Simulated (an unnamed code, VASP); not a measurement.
# Cross-check of ZrSe2 between VASP and the unnamed code, part 2 of 2

Aim: how closely do two programs agree when they are given the same cell, functional and k mesh?  The cell comes out of the VASP series on this material, whose earlier steps may have relaxed, scaled or displaced it; both programs get it as it stands.

VASP 6.6.1 and the unnamed code.

So far. Step 2 (VASP: band structure, PBE, spin-orbit coupling): The run ends at a pressure of 0.70 GPa, with forces up to 0.0061 eV/Å.

**3. The unnamed code: band structure, PBE, spin-orbit coupling**

Level of this step: the unnamed code beside VASP: Kohn-Sham DFT, plane waves, PBE, spin-orbit coupling (unnamed code).

The unnamed code runs on its fully relativistic PAW (standard-fr) files.

The same cell, functional, mesh and smearing now go to the unnamed code, which takes its cutoff from its data sets.

Contents of input.yaml:

```yaml
crystal:
  lattice:
    - [3.798, 0.0, 0.0]
    - [-1.899, 3.289164, 0.0]
    - [0.0, 0.0, 6.192]
  atoms:
    - { symbol: Zr, position: [0.0, 0.0, 0.0] }
    - { symbol: Se, position: [0.333333, 0.666667, 0.2546983659] }
    - { symbol: Se, position: [0.666667, 0.333333, 0.7453016341] }
hamiltonian:
  xc: pbe
  pseudopotentials: { kind: paw_fr }
magnetization:
  noncollinear: true
  spin_orbit: true
kpoints:
  mp_grid: { grid: [8, 8, 6] }
  band_path:
    path:
      - [0.0, 0.0, 0.0]
      - [0.13333, 0.0, 0.0]
      - [0.3, 0.0, 0.0]
      - [0.46667, 0.0, 0.0]
      - [0.46667, 0.06667, 0.0]
      - [0.41111, 0.17778, 0.0]
      - [0.35556, 0.28889, 0.0]
      - [0.28889, 0.28889, 0.0]
      - [0.17778, 0.17778, 0.0]
      - [0.06667, 0.06667, 0.0]
      - [0.0, 0.0, 0.03333]
      - [0.0, 0.0, 0.2]
      - [0.0, 0.0, 0.36667]
      - [0.0, 0.0, 0.5]
      - [0.16667, 0.0, 0.5]
      - [0.3, 0.0, 0.5]
      - [0.46667, 0.0, 0.5]
      - [0.5, 0.0, 0.5]
      - [0.46667, 0.06667, 0.5]
      - [0.41111, 0.17778, 0.5]
      - [0.35556, 0.28889, 0.5]
      - [0.28889, 0.28889, 0.5]
      - [0.17778, 0.17778, 0.5]
      - [0.06667, 0.06667, 0.5]
      - [0.5, 0.0, 0.46667]
      - [0.5, 0.0, 0.3]
      - [0.5, 0.0, 0.13333]
      - [0.33333, 0.33333, 0.0]
      - [0.33333, 0.33333, 0.16667]
      - [0.33333, 0.33333, 0.33333]
      - [0.33333, 0.33333, 0.5]
    npoints: 1
scf:
  occupations: { method: gaussian, width: 0.02 }
  n_extra_bands: 14
output:
  forces: true
  stress: true
  eigenvalues: true
```

Launch:

```console
$ dft run input.yaml --threads 2 --pin off --max-ram 4608MiB --backend cpu --events-out ev --progress --plain --runs-dir out
```

Numbers of over 12 decimals in the logs are rounded to 6 here.

What it wrote:

```text
Warning: the atoms were moved onto the symmetric positions of the space group found under crystal.symmetry.tolerance 1.0e-5 (fractional; no operation is sought that the atoms, as they stand in a round, miss by more than twice it, and no atom is moved by as much as it), and the run uses the moved positions. Before a round's move an operation carried an atom to 3.80e-6 Å from where it should land, the largest such dist [...]
scf.n_extra_bands = 14 over 44 filled bands (N_el = 44.0): the run solves 58 bands
Engine: dft, x86_64-unknown-linux-gnu
Pseudopotentials: kind: paw_fr
Pseudopotential: Zr, paw_fr, valence charge 12, recommended cutoff 420 eV (normal), Zr.paw#standard-fr
Pseudopotential: Se, paw_fr, valence charge 16, recommended cutoff 420 eV (normal), Se.paw#standard-fr
Functional definition: PBE
  parameter kappa = 0.804
  parameter beta = 0.066725
  exchange = pbe_x(kappa = kappa, mu = beta*pi^2/3)
  correlation = pbe_c(beta = beta)
non-collinear run that drives no moment, with spin-orbit: no starting moment large enough to seed its density (crystal.atoms[].spin), no starting occupations that ask for one, no magnetisation constraint and no magnetic field, so the semilocal B_xc is pinned to zero
Crystal: 3 atoms, lattice volume = 77.352 Å³
Basis set: ecut = 420 eV, 1521 PW (Γ), exchange–correlation on 54×54×90 points (8 copies of the dense FFT grid, shifted against one another)
Bands: 58, of which v1, the nominal top of the filled ones, is band 44 counted from 1 (43 counted from 0)
Symmetry: 12 space group operations + 12 with time reversal
Magnetic group: BNS 164.86 (UNI 1316), of the structure as read, at distance tolerance 4.3e-5 Å
k-points: 50 of 384
Projection manifold: j_resolved (fully-relativistic pseudo-atomic orbitals)
Non-local potential: Zr, projectors of the file, l = 0: 3, l = 1: 4, l = 2: 4, l = 3: 4
Non-local potential: Se, projectors of the file, l = 0: 2, l = 1: 4, l = 2: 6, l = 3: 2
PAW form: soft (Blöchl's): semilocal exchange-correlation on the pseudo side does not see the compensation charge
PAW one-centre angular grid: Zr, 590 points (default); XC on 64 Gauss nodes
PAW one-centre angular grid: Se, 590 points (default); XC on 96 Gauss nodes
Initial density: superposition of atomic densities (chi_scale 0.1, normalization cell, long waves kept (reshape's long-wave potential 0.07 eV rms))
Initial wavefunctions: pseudopotential atomic-orbital guess
Functional: x = pbe(κ = 0.804, μ = 0.219515), c = pbe(β = 0.066725)
SCF iter   1: F=—  HF=-15130.260807 eV  |F-HF|=—  |Δ(HF+E_count)|=         —  Δρ=8.53e-2  dr2=2.21e1  dr2_m=0.00e0 (ungated)  ethr=3.10e-3  |M|=0.00e0 ∫|m|=0.00e0 μB  |m|>n=0.0e0 m-floor=0.0e0 τ_xc=0.0e0  β_m=0.30  ⟨swp⟩=6.5  Hψ=6302  notcnv=0  defer=76
preconditioner: auto → Kerker (q_TF=auto, 2.483 Å⁻¹)  [metal: Δε(μ)=0.009 eV  Ē_g=8.291 eV  σ=0.020 eV  W_gap=0.25  n_scr=22 (ndim 8)  ℏωp=16.9 eV  f_vac=0.024  D(μ)=2.55/eV (n_scr^D=22)]
spin=Noncollinear: Kerker preconditioning applied to the charge; magnetization (m_x, m_y, m_z) channels mix plain (no charge-response kernel on spin).
SCF iter   2: F=—  HF=-15128.280716 eV  |F-HF|=—  |Δ(HF+E_count)|=    1.98e0  Δρ=4.03e-2  dr2=5.74e0  dr2_m=0.00e0 (ungated)  ethr=3.10e-3  |M|=0.00e0 ∫|m|=0.00e0 μB  |m|>n=0.0e0 m-floor=0.0e0 τ_xc=0.0e0  β_m=0.40  ⟨swp⟩=2.5  Hψ=2167  notcnv=0  defer=390
SCF iter   3: F=—  HF=-15127.558963 eV  |F-HF|=—  |Δ(HF+E_count)|=   7.22e-1  Δρ=2.07e-2  dr2=1.47e0  dr2_m=0.00e0 (ungated)  ethr=3.10e-3  |M|=0.00e0 ∫|m|=0.00e0 μB  |m|>n=0.0e0 m-floor=0.0e0 τ_xc=0.0e0  β_m=0.59  ⟨swp⟩=2.0  Hψ=1713  notcnv=0  defer=390
SCF iter   4: F=—  HF=-15127.249306 eV  |F-HF|=—  |Δ(HF+E_count)|=   3.10e-1  Δρ=8.68e-3  dr2=1.22e-1  dr2_m=0.00e0 (ungated)  ethr=3.10e-3  |M|=0.00e0 ∫|m|=0.00e0 μB  |m|>n=0.0e0 m-floor=0.0e0 τ_xc=0.0e0  β_m=0.79  ⟨swp⟩=2.0  Hψ=1893  notcnv=0  defer=400
SCF iter   5: F=—  HF=-15127.227545 eV  |F-HF|=—  |Δ(HF+E_count)|=   2.18e-2  Δρ=2.83e-3  dr2=1.84e-2  dr2_m=0.00e0 (ungated)  ethr=2.77e-4  |M|=0.00e0 ∫|m|=0.00e0 μB  |m|>n=0.0e0 m-floor=0.0e0 τ_xc=0.0e0  β_m=0.90  ⟨swp⟩=2.1  Hψ=1872  notcnv=0  defer=396
SCF iter   6: F=—  HF=-15127.231616 eV  |F-HF|=—  |Δ(HF+E_count)|=   4.07e-3  Δρ=1.91e-3  dr2=7.24e-3  dr2_m=0.00e0 (ungated)  ethr=4.18e-5  |M|=0.00e0 ∫|m|=0.00e0 μB  |m|>n=0.0e0 m-floor=0.0e0 τ_xc=0.0e0  β_m=0.95  ⟨swp⟩=3.0  Hψ=2454  notcnv=0  defer=396
SCF iter   7: F=—  HF=-15127.231453 eV  |F-HF|=—  |Δ(HF+E_count)|=   1.63e-4  Δρ=6.62e-4  dr2=6.95e-4  dr2_m=0.00e0 (ungated)  ethr=1.65e-5  |M|=0.00e0 ∫|m|=0.00e0 μB  |m|>n=0.0e0 m-floor=0.0e0 τ_xc=0.0e0  β_m=0.97  ⟨swp⟩=2.0  Hψ=1703  notcnv=0  defer=396
SCF iter   8: F=—  HF=-15127.231546 eV  |F-HF|=—  |Δ(HF+E_count)|=   9.28e-5  Δρ=2.16e-4  dr2=7.46e-5  dr2_m=0.00e0 (ungated)  ethr=1.58e-6  |M|=0.00e0 ∫|m|=0.00e0 μB  |m|>n=0.0e0 m-floor=0.0e0 τ_xc=0.0e0  β_m=0.99  ⟨swp⟩=2.9  Hψ=2322  notcnv=0  defer=396
SCF iter   9: F=—  HF=-15127.231577 eV  |F-HF|=—  |Δ(HF+E_count)|=   3.03e-5  Δρ=4.54e-5  dr2=2.51e-6  dr2_m=0.00e0 (ungated)  ethr=1.70e-7  |M|=0.00e0 ∫|m|=0.00e0 μB  |m|>n=0.0e0 m-floor=0.0e0 τ_xc=0.0e0  β_m=0.99  ⟨swp⟩=2.0  Hψ=1776  notcnv=0  defer=396
SCF iter  10: F=—  HF=-15127.231581 eV  |F-HF|=—  |Δ(HF+E_count)|=   4.08e-6  Δρ=2.89e-5  dr2=1.60e-6  dr2_m=0.00e0 (ungated)  ethr=5.71e-9  |M|=0.00e0 ∫|m|=0.00e0 μB  |m|>n=0.0e0 m-floor=0.0e0 τ_xc=0.0e0  β_m=1.00  ⟨swp⟩=2.0  Hψ=1799  notcnv=0  defer=396
SCF iter  11: F=-15127.231581 eV  HF=-15127.231581 eV  |F-HF|=1.16e-8  |Δ(HF+E_count)|=   8.19e-8  Δρ=5.09e-6  dr2=3.52e-8  dr2_m=0.00e0 (ungated)  ethr=2.27e-10  |M|=0.00e0 ∫|m|=0.00e0 μB  |m|>n=0.0e0 m-floor=0.0e0 τ_xc=0.0e0  ⟨swp⟩=10.1  Hψ=7343  notcnv=0
SCF 1 converged in 11 iterations: F = -15127.231581 eV  dr2 = 3.52e-8
  greatest PAW one-centre occupation: 0.999 electrons in one spin orbital (limit 2), on the Se atom at site 2 (counted from 0), in its partial waves of l = 2
NSCF: frozen V_eff on 31 k-points
SCF converged after 11 iterations
Magnetization: |M| = 0.0000 μB,  M = (+0.0000, +0.0000, +0.0000) μB
Absolute magnetization: 0.0000 μB (∫|m|)
  site 0: m = (+0.0000, +0.0000, +0.0000) μB, |m| = 0.0000 μB  (R = 1.11 Å)
  site 1: m = (+0.0000, +0.0000, +0.0000) μB, |m| = 0.0000 μB  (R = 1.11 Å)
  site 2: m = (+0.0000, +0.0000, +0.0000) μB, |m| = 0.0000 μB  (R = 1.11 Å)
Free energy (F): -15127.231581 eV
Harris-Foulkes:  -15127.231581 eV  (|F-HF|=1.16e-8)
Internal energy: -15127.231581 eV  (E = F + TS)
E sigma→0 (E₀):  -15127.231581 eV
Fermi energy:    8.961336 eV
--- Per-component energies (eV) ---
  E_band       = -897.002393
  E_kinetic    = 569.675348
  E_local      = -5842.608026  (includes V_loc(G=0)·N_el)
  E_nonlocal   = -1113.458461
  E_hartree    = 2759.361872
  E_xc         = -370.954185
  E_vxc        = -388.353101  (∫ρ·V_xc dr)
  E_paw        = -6777.000401  (= ΣΔE_a)
  E_vpaw       = 359.018493  (= ΣTr[D̂ρ^β])
  E_aug_tail   = -0.001165  (compensation charges beyond the density's cutoff)
  E_ewald      = -4352.246563
  E_smearing   = -0.000000  (= −TS)
  E_closure    = -0.000000  (closes the sum)
  Σ components = -15127.231581   (vs F -15127.231581, Δ=0.00e0)
--- Forces (eV/Å), atoms counted from 1 ---
  atom   1  Zr     0.00000000    -0.00000000     0.00000000
  atom   2  Se    -0.00000000    -0.00000000    -0.01329961
  atom   3  Se     0.00000000     0.00000000     0.01329961
  max |Σ_I F_I| component: 1.84e-30 eV/Å
--- Stress (GPa, compression-positive) ---
        0.304787       0.000000      -0.000000
        0.000000       0.304787       0.000000
       -0.000000       0.000000       1.372615
  P = ⅓ Tr σ = 0.6607 GPa (6.607 kbar)
--- Band table (eV; the first three rows and the last of 50) ---
  k-point 0: bands = [... 40 lower, 8.8496, 8.8496, 8.8808, 8.8808, 9.7814, 9.7814, 9.7919, 9.7919, ... 10 higher]
  k-point 1: bands = [... 40 lower, 8.5824, 8.5824, 8.8010, 8.8010, 9.7773, 9.7773, 9.7847, 9.7847, ... 10 higher]
  k-point 2: bands = [... 40 lower, 8.4172, 8.4172, 8.7069, 8.7069, 9.7643, 9.7643, 9.7700, 9.7700, ... 10 higher]
  k-point 49: bands = [... 40 lower, 6.6407, 6.6407, 7.0003, 7.0003, 10.2107, 10.2107, 10.9858, 10.9858, ... 10 higher]
```

Elapsed: 26 s, on 2 threads of AMD EPYC 7B13 (Zen 3), shared host; peak memory 0.81 GiB; 50 s of CPU time.

Reading the cycles: dr2 is the Hartree energy of the density residual (eV), the measure of convergence; HF is the Harris–Foulkes estimate of the energy, which meets the free energy F at convergence.

**4. Side by side**

Known differences besides the PAW data sets themselves: spin-orbit coupling enters by fully relativistic files in the unnamed code and inside the spheres in VASP; the data sets hold 44 valence electrons in the unnamed code (fully relativistic PAW (standard-fr) files) and 24 in VASP; the cutoff is 420 eV in the unnamed code and 400 eV in VASP. Total energies have different zeros and are not compared.

Both answers:

```csv
quantity,unnamed code,VASP,difference
pressure (GPa),0.66,0.70,-0.03
gap over the path points (eV),0.164,0.161,+0.003
```

Levels at points of the path, from each program's valence-band top (eV; 8 filled, then empty):

```csv
k (reciprocal lattice),unnamed code,VASP
0.000 0.000 0.000,-2.71 -2.71 -0.50 -0.50 -0.03 -0.03 0.00 0.00 0.90 0.90 0.91 0.91 1.35 1.35,-2.72 -2.72 -0.49 -0.49 -0.03 -0.03 0.00 0.00 0.90 0.90 0.91 0.91 1.34 1.34
0.133 0.000 0.000,-2.69 -2.69 -1.45 -1.45 -0.73 -0.73 -0.20 -0.20 0.93 0.93 1.44 1.44 1.64 1.64,-2.69 -2.69 -1.45 -1.45 -0.73 -0.73 -0.20 -0.20 0.93 0.93 1.44 1.44 1.64 1.64
0.300 0.000 0.000,-3.16 -3.16 -2.54 -2.54 -1.43 -1.43 -1.16 -1.16 0.57 0.57 2.07 2.07 2.31 2.31,-3.16 -3.16 -2.55 -2.55 -1.43 -1.43 -1.16 -1.16 0.57 0.57 2.07 2.07 2.30 2.30
0.467 0.000 0.000,-2.86 -2.86 -2.58 -2.58 -2.30 -2.30 -1.48 -1.48 0.37 0.37 2.35 2.35 2.72 2.72,-2.86 -2.86 -2.58 -2.58 -2.30 -2.30 -1.48 -1.48 0.36 0.36 2.35 2.35 2.72 2.72
0.467 0.067 0.000,-2.81 -2.81 -2.59 -2.59 -2.24 -2.24 -1.73 -1.73 0.57 0.57 2.35 2.35 2.69 2.69,-2.81 -2.81 -2.59 -2.59 -2.24 -2.24 -1.73 -1.73 0.57 0.57 2.35 2.35 2.69 2.69
0.411 0.178 0.000,-2.75 -2.75 -2.62 -2.62 -2.53 -2.53 -1.94 -1.94 1.24 1.24 2.34 2.34 2.50 2.50,-2.75 -2.75 -2.62 -2.62 -2.53 -2.53 -1.94 -1.94 1.24 1.24 2.33 2.33 2.50 2.50
0.356 0.289 0.000,-3.50 -3.50 -2.50 -2.50 -2.47 -2.47 -1.89 -1.89 1.57 1.57 2.35 2.35 2.46 2.46,-3.51 -3.51 -2.50 -2.50 -2.47 -2.47 -1.89 -1.89 1.57 1.57 2.35 2.35 2.46 2.46
0.289 0.289 0.000,-3.36 -3.36 -2.58 -2.58 -2.50 -2.50 -1.82 -1.82 1.55 1.55 2.31 2.31 2.45 2.45,-3.36 -3.36 -2.58 -2.58 -2.50 -2.50 -1.82 -1.82 1.54 1.54 2.31 2.31 2.45 2.45
0.178 0.178 0.000,-3.31 -3.31 -2.52 -2.52 -2.08 -2.08 -1.02 -1.02 1.10 1.10 1.86 1.86 2.49 2.49,-3.31 -3.31 -2.53 -2.53 -2.08 -2.08 -1.02 -1.02 1.10 1.10 1.86 1.86 2.48 2.48
0.067 0.067 0.000,-2.71 -2.71 -1.20 -1.20 -0.68 -0.68 -0.15 -0.15 1.09 1.09 1.22 1.22 1.61 1.61,-2.71 -2.71 -1.20 -1.20 -0.68 -0.68 -0.15 -0.15 1.08 1.08 1.21 1.21 1.60 1.60
```

At this near-relaxed geometry the largest component of a force difference is 19 meV/Å. Among the levels compared (up to four filled and three empty ones at each point), filled levels agree within 6 meV and empty ones within 5 meV. The unnamed code's pressure holds a Pulay correction of 0.02 GPa; VASP's holds none.

**5. VASP: single point, PBE, spin-orbit coupling**

With cell and atoms fixed, the geometry can't cause a difference; cores, projectors, grids and the points listed under the comparison can.

Contents of INCAR:

```
SYSTEM = ZrSe2
PREC = Accurate
ENCUT = 400
EDIFF = 1E-08
NELM = 100
ISMEAR = 0
SIGMA = 0.02
LREAL = .FALSE.
ALGO = Normal
GGA = PE
LNONCOLLINEAR = .TRUE.
MAGMOM = 0 0 0 0 0 0 0 0 0
NBANDS = 36
GGA_COMPAT = .FALSE.
LASPH = .TRUE.
LSORBIT = .TRUE.
LMAXMIX = 4
LORBIT = 11
LWAVE = .FALSE.
LCHARG = .FALSE.
KPAR = 4
```

Contents of POSCAR:

```
ZrSe2
1.0
    3.7980000000      0.0000000000      0.0000000000
   -1.8990000000      3.2891640000      0.0000000000
    0.0000000000      0.0000000000      6.1920000000
Zr Se
1 2
Direct
    0.0000000000      0.0000000000      0.0000000000
    0.3333330000      0.6666670000      0.2546983659
    0.6666670000      0.3333330000      0.7453016341
```

Contents of KPOINTS:

```
Automatic mesh
0
Gamma
8 8 6
0 0 0
```

Contents of KPOINTS_OPT:

```
points round the band edges
26
Reciprocal
  0.0000000000   0.0000000000   0.0000000000 1
  0.5000000000   0.0000000000   0.5000000000 1
 -0.0048357638   0.0024178819   0.0000000000 1
  0.0048357638  -0.0024178819   0.0000000000 1
  0.0000000000  -0.0041878937   0.0000000000 1
  0.0000000000   0.0041878937   0.0000000000 1
  0.0000000000   0.0000000000  -0.0078838993 1
  0.0000000000   0.0000000000   0.0078838993 1
 -0.0181341142   0.0090670571   0.0000000000 1
  0.0181341142  -0.0090670571   0.0000000000 1
  0.0000000000  -0.0157046013   0.0000000000 1
  0.0000000000   0.0157046013   0.0000000000 1
  0.0000000000   0.0000000000  -0.0295646222 1
  0.0000000000   0.0000000000   0.0295646222 1
  0.4951642362   0.0024178819   0.5000000000 1
  0.5048357638  -0.0024178819   0.5000000000 1
  0.5000000000  -0.0041878937   0.5000000000 1
  0.5000000000   0.0041878937   0.5000000000 1
  0.5000000000   0.0000000000   0.4921161007 1
  0.5000000000   0.0000000000   0.5078838993 1
  0.4818658858   0.0090670571   0.5000000000 1
  0.5181341142  -0.0090670571   0.5000000000 1
  0.5000000000  -0.0157046013   0.5000000000 1
  0.5000000000   0.0157046013   0.5000000000 1
  0.5000000000   0.0000000000   0.4704353778 1
  0.5000000000   0.0000000000   0.5295646222 1
```

PAW data sets: Zr_sv and Se (PBE family, release 64).

Launch:

```console
$ mpirun -np 4 vasp_ncl
```

What it wrote:

```text
[... set-up lines as in an earlier step ...]
 entering main loop
       N       E                     dE             d eps       ncg     rms          rms(c)
[... 12 cycles as in an earlier step ...]
DAV:  13    -0.196835077045E+02   -0.61572E-05   -0.77397E-06  4160   0.175E-02    0.562E-03
DAV:  14    -0.196835086561E+02   -0.95162E-06   -0.72360E-07  4668   0.486E-03    0.358E-03
DAV:  15    -0.196835088977E+02   -0.24164E-06   -0.50597E-07  4304   0.403E-03    0.531E-04
DAV:  16    -0.196835089051E+02   -0.73187E-08   -0.13135E-08  3920   0.755E-04
   1 F= -.19683509E+02 E0= -.19683509E+02  d E =-.102825E-10  mag=    -0.0000    -0.0000    -0.0000
 Start KPOINTS_OPT (optional k-point list driver)
k-point batch [1-26\26]
       N       E                     dE             ncg
DAV:   1    -0.136486226707E+04   -0.10507E+05     1936
DAV:   2    -0.560804899891E+04   -0.42432E+04     2300
DAV:   3    -0.593351102731E+04   -0.32546E+03     2700
DAV:   4    -0.595598677756E+04   -0.22476E+02     2840
[...]
DAV:   8    -0.595661580405E+04   -0.26167E-05     2668
DAV:   9    -0.595661580409E+04   -0.45238E-07     2348
DAV:  10    -0.595661580409E+04   -0.19709E-08     1716
```

Parts of OUTCAR (step 5):

```text
  Total        0.1624228      0.1624228      0.6821025      0.0000000      0.0000000      0.0000000
  in kB        3.3642340      3.3642330     14.1282635      0.0000000      0.0000000      0.0000000
  external PRESSURE =       6.9522435 kB  Pullay stress =       0.0000000 kB

 POSITION                                       TOTAL-FORCE (eV/Angst)
 -----------------------------------------------------------------------------------
      0.00000      0.00000      0.00000         0.000000      0.000000      0.000000
     -0.00000      2.19278      1.57709         0.000000     -0.000000      0.006313
      1.89900      1.09639      4.61491        -0.000000      0.000000     -0.006313
 -----------------------------------------------------------------------------------
    total drift:                               -0.000000      0.000000      0.000000

  FREE ENERGIE OF THE ION-ELECTRON SYSTEM (eV)
  ---------------------------------------------------
  free  energy   TOTEN  =       -19.6835089051 eV

  energy  without entropy=      -19.6835089051  energy(sigma->0) =      -19.68350891

 magnetization (x)
# of ion       s       p       d       tot
------------------------------------------
    1       -0.000  -0.000   0.000  -0.000
    2        0.000  -0.000   0.000  -0.000
    3        0.000  -0.000   0.000  -0.000
--------------------------------------------------
tot         -0.000  -0.000   0.000  -0.000

 magnetization (y)
# of ion       s       p       d       tot
------------------------------------------
    1        0.000   0.000   0.000   0.000
    2       -0.000   0.000   0.000  -0.000
    3       -0.000   0.000   0.000  -0.000
--------------------------------------------------
tot         -0.000   0.000   0.000  -0.000

 magnetization (z)
# of ion       s       p       d       tot
------------------------------------------
    1        0.000   0.000   0.000   0.000
    2        0.000   0.000   0.000   0.000
    3        0.000   0.000   0.000   0.000
--------------------------------------------------
tot          0.000   0.000   0.000   0.000

[... 2 parts as in an earlier step ...]

[... 1 further part left out ...]
[key lines of the parts left out:]
E-fermi :   4.4977
```

The run ends at a pressure of 0.70 GPa, with forces up to 0.0063 eV/Å.

**6. The unnamed code: single point, PBE, spin-orbit coupling**

The same cell, functional, mesh and smearing now go to the unnamed code, which takes its cutoff from its data sets.

The cell comes out of the VASP series on this material, whose earlier steps may have relaxed, scaled or displaced it; both programs get it as it stands.

input.yaml, the sections that differ from step 3:

```yaml
kpoints:
  mp_grid: { grid: [8, 8, 6] }
scf:
  occupations: { method: gaussian, width: 0.02 }
  n_extra_bands: 8
output:
  forces: true
  stress: true
  eigenvalues: true
  write_density: true
  write_potential: true
  elf: true
  volumetric_format: npy
# crystal, hamiltonian, magnetization: as in step 3
```

Launch:

```console
$ dft run input.yaml --threads 2 --pin off --max-ram 4608MiB --backend cpu --events-out ev --progress --plain --runs-dir out
```

What it wrote:

```text
[...]
Crystal: 3 atoms, lattice volume = 77.352 Å³
Basis set: ecut = 420 eV, 1521 PW (Γ), exchange–correlation on 54×54×90 points (8 copies of the dense FFT grid, shifted against one another)
Bands: 52, of which v1, the nominal top of the filled ones, is band 44 counted from 1 (43 counted from 0)
[...]
k-point 0: bands = [... 40 lower, 8.8496, 8.8496, 8.8808, 8.8808, 9.7814, 9.7814, 9.7918, 9.7918, ... 4 higher]
  k-point 1: bands = [... 40 lower, 8.5824, 8.5824, 8.8011, 8.8011, 9.7773, 9.7773, 9.7847, 9.7847, ... 4 higher]
  k-point 2: bands = [... 40 lower, 8.4172, 8.4172, 8.7069, 8.7069, 9.7643, 9.7643, 9.7699, 9.7699, ... 4 higher]
  k-point 49: bands = [... 40 lower, 6.6407, 6.6407, 7.0003, 7.0003, 10.2107, 10.2107, 10.9858, 10.9858, ... 4 higher]
[key lines of the parts left out:]
SCF converged after 11 iterations
Magnetization: |M| = 0.0000 μB,  M = (+0.0000, +0.0000, +0.0000) μB
Free energy (F): -15127.231581 eV
Fermi energy:    8.961338 eV
P = ⅓ Tr σ = 0.6607 GPa (6.607 kbar)
```

Run time: 20 s. Hardware: 2 threads; peak memory 0.77 GiB; 39 s of CPU time.

The run ends at a pressure of 0.66 GPa, with forces up to 0.013 eV/Å.

**7. Comparison**

Compared:

```csv
quantity,unnamed code,VASP,difference
pressure (GPa),0.66,0.70,-0.03
gap on the k mesh (eV),0.164,0.161,+0.003
```

At this near-relaxed geometry the largest component of a force difference is 20 meV/Å. The unnamed code's pressure holds a Pulay correction of 0.02 GPa; VASP's holds none.

**8. Outcome**

* difference in gap over the path points (band structure, PBE, spin-orbit coupling): 0.0032 eV
* r.m.s. force difference (band structure, PBE, spin-orbit coupling): 9.1 meV/Å
* difference in gap on the k mesh (single point, PBE, spin-orbit coupling): 0.0031 eV
* r.m.s. force difference (single point, PBE, spin-orbit coupling): 9.2 meV/Å

The r.m.s. force difference is 9.2 meV/Å (single point, PBE, spin-orbit coupling), within the 12 meV/Å picked in this series as the mark of a large difference. 3 further runs on this material are not shown. Differences of this kind measure data sets and numerical settings, not the functional's error against experiment.

[Lines on the potential files, build, host, timing and source positions are cut from VASP's logs without a mark.]

[Logs are printed without paths, hosts, clocks, repeated set-up lines and the standing remarks that a program may print on its own settings, such as how far it seeks lower states.]

[Hosts, paths, dates, database ids (printed as entryN), source tags and the programs' standing remarks are cut or masked in the printed files.]
